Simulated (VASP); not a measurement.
Consider AlNi3, space group Pm-3m.

The structure is that after relaxation.

It takes space group Pm-3m (No. 221, cubic). Conventional cell: a = 3.515 Å, b = 3.515 Å, c = 3.515 Å, α = 90.00°, β = 90.00°, γ = 90.00°. Ni has 8 Ni at 2.49 Å and 4 Al at 2.49 Å nearest. Nearest to Al lie 12 Ni at 2.49 Å. Farther neighbours are not listed.

```xyz
4
Lattice="3.5154 0.0000 0.0000 0.0000 3.5154 0.0000 0.0000 0.0000 3.5154" Properties=species:S:1:pos:R:3 pbc="T T T"
Ni    1.7577    1.7577    0.0000
Ni    1.7577    0.0000    1.7577
Ni    0.0000    1.7577    1.7577
Al    0.0000    0.0000    0.0000
```

Level of theory: PBEsol, spin-polarised from a ferromagnetic start; plane waves and PAW (Ni, Al), in VASP 6.6.1. Settings: PAW datasets (Ni, Al), PAW release PBE 64, 7×7×7 k-mesh, ENCUT 360 eV, ISMEAR 1, SIGMA 0.15 eV. The run is spin-polarised.

Q: Predict the spin moment in the PAW sphere.

The site moments add up to 0.78 μB, near the cell's 0.75 μB; the space between the atoms is polarised against them. Symmetry leaves 2 kinds of site among the 4 atoms, and equivalent atoms carry values of equal size. Of the spin moment in the PAW sphere by atom, the largest in size is 0.263 μB, on Ni1.

Spin moment in the PAW sphere by atom:

```
atom  spin moment in the PAW sphere (μB)
 Ni1                               0.263
 Ni2                               0.263
 Ni3                               0.263
 Al4                              -0.007
```

Wall times in the study that this comes from, which may hold more runs than are used here (VASP), all on 4 MPI ranks of AMD EPYC 7R43 (Zen 3), shared host:

| run | level | formula | atoms | k-mesh | cutoff | wall time |
| --- | --- | --- | --- | --- | --- | --- |
| cell relaxation | PBEsol, spin-polarised | AlNi3 | 4 | 7×7×7 | 360 eV | 13 s |
| SCF | PBEsol, spin-polarised | AlNi3 | 32 | 3×3×3 | 300 eV | 55 s |
| cell relaxation | PBEsol | Ag | 1 | 11×11×11 | 300 eV | 5.2 s |
| cell relaxation | PBEsol | Al | 1 | 11×11×11 | 300 eV | 1.8 s |
| cell relaxation | PBEsol, spin-polarised | Ni | 1 | 13×13×13 | 300 eV | 12 s |
| relaxation of atoms | PBEsol, spin-polarised | Al7Ni24Ag | 32 | 3×3×3 | 300 eV | 3.3 min |

[Lines on the potential files, build, host, timing and source positions are cut from VASP's logs without a mark.]

[Logs are printed without paths, hosts, clocks, repeated set-up lines and the standing remarks that a program may print on its own settings, such as how far it seeks lower states.]

[Hosts, paths, dates, database ids (printed as entryN), source tags and the programs' standing remarks are cut or masked in the printed files.]

[Runs that stopped without an error message from VASP are left out.]

[In band tables of VASP the shares of atoms and orbitals are scaled to a sum of 1 inside the atoms' spheres.]
